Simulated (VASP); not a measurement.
# Cs2InAuCl6 (Fm-3m) in VASP: single point with r2SCAN

Aim: the single point of Cs2InAuCl6 with r2SCAN.

Everything below comes from runs of VASP 6.6.1. Logs are shortened: lines on timing, memory, paths and dates and some standing lists are left out, and cuts for length are marked.

## Step 1: The cell of the first run

Symmetry: Fm-3m, No. 225, cubic system. The conventional cell has a = 10.650 Å, b = 10.650 Å, c = 10.650 Å, α = 90.00°, β = 90.00°, γ = 90.00°. Cs (site symmetry -43m) has 12 Cl at 3.77 Å and 4 In at 4.61 Å and 4 Au at 4.61 Å within 4.9 Å. In (site symmetry m-3m) has 6 Cl at 2.58 Å within 3.4 Å. Within 3.6 Å of Au (site symmetry m-3m) lie 6 Cl at 2.74 Å. Within 3.4 Å of Cl (site symmetry 4mm) lie 1 In at 2.58 Å and 1 Au at 2.74 Å.

## Step 2: Single point, r2SCAN

The input, POSCAR:

```
Cs2InAuCl6
1.0
    0.0000000000      5.3250120000      5.3250120000
    5.3250120000      0.0000000000      5.3250120000
    5.3250120000      5.3250120000      0.0000000000
Cs In Au Cl
2 1 1 6
Direct
    0.7500000000      0.7500000000      0.7500000000
    0.2500000000      0.2500000000      0.2500000000
    0.0000000000      0.0000000000      0.0000000000
    0.5000000000      0.5000000000      0.5000000000
    0.7572890000      0.2427110000      0.2427110000
    0.2427110000      0.2427110000      0.7572890000
    0.2427110000      0.7572890000      0.7572890000
    0.2427110000      0.7572890000      0.2427110000
    0.7572890000      0.2427110000      0.7572890000
    0.7572890000      0.7572890000      0.2427110000
```

The input, INCAR.step1:

```
  PREC = Accurate
  ENCUT = 520
  ISMEAR = 0
  SIGMA = 0.1
  LREAL = F
  LASPH = T
  NELM = 100
  NBANDS = 53
  GGA = PE
  ALGO = Normal
  EDIFF = 1E-4
  LWAVE = T
  LCHARG = F
```

The input, INCAR.step2:

```
  PREC = Accurate
  ENCUT = 520
  EDIFF = 1E-6
  ISMEAR = 0
  SIGMA = 0.1
  LREAL = F
  LASPH = T
  NELM = 100
  ALGO = Normal
  ISIF = 2
  LWAVE = F
  LCHARG = F
  METAGGA = R2SCAN
  LMIXTAU = T
  NBANDS = 53
  ISTART = 1
```

The input, KPOINTS:

```
regular mesh
0
Gamma
  4 4 4
```

Potentials or basis: VASP PAW PBE potentials, release 64 (Cs_sv, In_d, Au, Cl).

The run is started by

```bash
$ cat potpaw_PBE.64/Cs_sv/POTCAR potpaw_PBE.64/In_d/POTCAR potpaw_PBE.64/Au/POTCAR potpaw_PBE.64/Cl/POTCAR > POTCAR
$ cp INCAR.step1 INCAR
$ mpirun -np 1 vasp_std > vasp.out
$ cp INCAR.step2 INCAR
$ mpirun -np 1 vasp_std > vasp.out
```

OUTCAR:

```text
PREC = Accurate
   ENCUT = 520
   EDIFF = 1E-6
   ISMEAR = 0
   LREAL = F
   LASPH = T
   NELM = 100
   ISIF = 2
   METAGGA = R2SCAN
   ISTART = 1

 ion  position               nearest neighbor table
   1  0.750  0.750  0.750-
   2  0.250  0.250  0.250-
   3  0.000  0.000  0.000-   5 2.58   6 2.58   7 2.58   8 2.58   9 2.58  10 2.58
   4  0.500  0.500  0.500-   5 2.74   6 2.74   7 2.74   8 2.74   9 2.74  10 2.74
   5  0.757  0.243  0.243-   3 2.58   4 2.74
   6  0.243  0.243  0.757-   3 2.58   4 2.74
   7  0.243  0.757  0.757-   3 2.58   4 2.74
   8  0.243  0.757  0.243-   3 2.58   4 2.74
   9  0.757  0.243  0.757-   3 2.58   4 2.74
  10  0.757  0.757  0.243-   3 2.58   4 2.74

  LATTYP: Found a face centered cubic cell.
 ALAT       =    10.6500240000

  Lattice vectors:

 A1 = (   0.0000000000,   5.3250120000,   5.3250120000)
 A2 = (   5.3250120000,   0.0000000000,   5.3250120000)
 A3 = (   5.3250120000,   5.3250120000,   0.0000000000)

Analysis of symmetry for initial positions (statically):
=====================================================================
 Subroutine PRICEL returns:
 Original cell was already a primitive cell.

 Routine SETGRP: Setting up the symmetry group for a
 face centered cubic supercell.

 Subroutine GETGRP returns: Found 48 space group operations
 (whereof 48 operations were pure point group operations)
 out of a pool of 48 trial point group operations.

The static configuration has the point symmetry O_h .

Analysis of symmetry for dynamics (positions and initial velocities):
=====================================================================
 Subroutine PRICEL returns:
 Original cell was already a primitive cell.

 Routine SETGRP: Setting up the symmetry group for a
 face centered cubic supercell.

 Subroutine GETGRP returns: Found 48 space group operations
 (whereof 48 operations were pure point group operations)
 out of a pool of 48 trial point group operations.

The dynamic configuration has the point symmetry O_h .

 Subroutine INISYM returns: Found 48 space group operations
 (whereof 48 operations are pure point group operations),
 and found     1 'primitive' translations

----------------------------------------------------------------------------------------

                                     Primitive cell

[... 95 lines left out ...]
   ISIF   =      2    stress and relaxation
   ISYM   =      2    0-nonsym 1-usesym 2-fastsym
   POTIM  = 0.5000    time-step for ionic-motion
   TEBEG  =    0.0;   TEEND  =   0.0 temperature during run
   PSTRESS=    0.0 pullay stress
   NELECT =      84.0000    total number of electrons
   NUPDOWN=      -1.0000    fix difference up-down
   EMIN   =  10.00;   EMAX   =-10.00  energy-range for DOS
   EFERMI =   0.00;   METHOD = LEGACY
   ISMEAR =     0;   SIGMA  =   0.10  broadening in eV -4-tet -1-fermi 0-gaus
   EFERMI_NEDOS =   21; number of points for ismear=-14 and -15
   IALGO  =     38    algorithm
   IMIX   =      4    mixing-type and parameters
     AMIX     =   0.40;   BMIX     =  1.00
     AMIX_MAG =   1.60;   BMIX_MAG =  1.00
  volume/ion in A,a.u.               =      30.20       203.79
  Fermi-wavevector in a.u.,A,eV,Ry     =   1.068655  2.019464 15.538160  1.142023
  Thomas-Fermi vector in A             =   2.204309
   LORBIT       =      0    0 simple, 1 ext, 2 COOP (PROOUT), +10 PAW based schemes
   METAGGA = R2SCAN    functional components
   LHFCALC =     F    Hartree Fock is set to
   AEXX    =    0.0000 exact exchange contribution
   IVDW    =     0    specifies the selected vdW correction
   LEPSILON=     F    determine dielectric tensor
   LRPA    =     F    only Hartree local field effects (RPA)
 non-spin polarized calculation
 Gauss-broadening in eV      SIGMA  =   0.10
  energy-cutoff  :      520.00
  volume of cell :      301.99
 maximum number of plane-waves:      8144
   NGX = 29   NGY = 29   NGZ = 29

 number of electron      83.9999995 magnetization

 Free energy of the ion-electron system (eV)
  ---------------------------------------------------
  ext. energy  EPLUGINS =         0.00000000
  ---------------------------------------------------
  free energy    TOTEN  =      -174.58388879 eV

  energy without entropy =     -174.57982409  energy(sigma->0) =     -174.58185644

 E-fermi :   1.3517     XC(G=0):  -8.8775

 val. band max:        1.2576367756   @ k =   0.0000   0.0000   0.0000
 cond. band min:       2.1230818353   @ k =   0.2500   0.0000   0.0000
 fundamental gap:      0.8654450598
 Fermi energy:         1.3516589698

 k-point     1 :       0.0000    0.0000    0.0000
  band No.  band energies     occupation
      1     -19.5643      2.00000
      2     -19.5488      2.00000
      3     -14.2913      2.00000
      4     -14.2913      2.00000
      5     -14.1603      2.00000
      6     -13.6901      2.00000
[... 437 lines left out ...]
     52       8.5990      0.00000
     53       8.8775      0.00000

------------------------ aborting loop because EDIFF is reached ----------------------------------------

  FORCE on cell =-STRESS in cart. coord.  units (eV):
  Direction    XX          YY          ZZ          XY          YZ          ZX
  --------------------------------------------------------------------------------------
  -------------------------------------------------------------------------------------
  Total       -2.4706536     -2.4706536     -2.4706536      0.0000000      0.0000000     -0.0000000
  in kB      -13.1078263    -13.1078263    -13.1078263      0.0000000      0.0000000     -0.0000000
  external PRESSURE =     -13.1078263 kB  Pullay stress =       0.0000000 kB

 VOLUME and BASIS-vectors are now :
 -----------------------------------------------------------------------------
  energy-cutoff  :      520.00
  volume of cell :      301.99
      direct lattice vectors                 reciprocal lattice vectors
     0.000000000  5.325012000  5.325012000    -0.093896502  0.093896502  0.093896502
     5.325012000  0.000000000  5.325012000     0.093896502 -0.093896502  0.093896502
     5.325012000  5.325012000  0.000000000     0.093896502  0.093896502 -0.093896502

 POSITION                                       TOTAL-FORCE (eV/Angst)
 -----------------------------------------------------------------------------------
      7.98752      7.98752      7.98752        -0.000000     -0.000000     -0.000000
      2.66251      2.66251      2.66251        -0.000000      0.000000      0.000000
      0.00000      0.00000      0.00000        -0.000000      0.000000      0.000000
      5.32501      5.32501      5.32501        -0.000000      0.000000      0.000000
      2.58488      5.32501      5.32501        -0.124291      0.000000      0.000000
      5.32501      5.32501      2.58488        -0.000000      0.000000     -0.124291
      8.06515      5.32501      5.32501         0.124291      0.000000      0.000000
      5.32501      2.58488      5.32501        -0.000000     -0.124291      0.000000
      5.32501      8.06515      5.32501        -0.000000      0.124291      0.000000
      5.32501      5.32501      8.06515        -0.000000      0.000000      0.124291
 -----------------------------------------------------------------------------------
    total drift:                                0.000000     -0.000000      0.000000

  FREE ENERGIE OF THE ION-ELECTRON SYSTEM (eV)
  ---------------------------------------------------
  free  energy   TOTEN  =      -174.5838887949 eV

  energy  without entropy=     -174.5798240909  energy(sigma->0) =     -174.58185644
```

Wall time 10 min (1 thread of Oxide Virtual Turin-like, shared host); peak memory 0.5 GiB.

What came out:

* Free energy: -174.5839 eV
* Pressure: -1.3 GPa
* Largest force: 0.124 eV/Å

Forces in eV/Å, atoms in the order of the input:
```
Cs   0.000  0.000  0.000
Cs   0.000  0.000  0.000
In   0.000  0.000  0.000
Au   0.000  0.000  0.000
Cl  -0.124  0.000  0.000
Cl   0.000  0.000 -0.124
Cl   0.124  0.000  0.000
Cl   0.000 -0.124  0.000
Cl   0.000  0.124  0.000
Cl   0.000  0.000  0.124
```

Caveat: the PAW data sets were made with another functional, which shifts forces and pressure a little; spin-orbit coupling is left out, which moves the levels of the heavy elements.
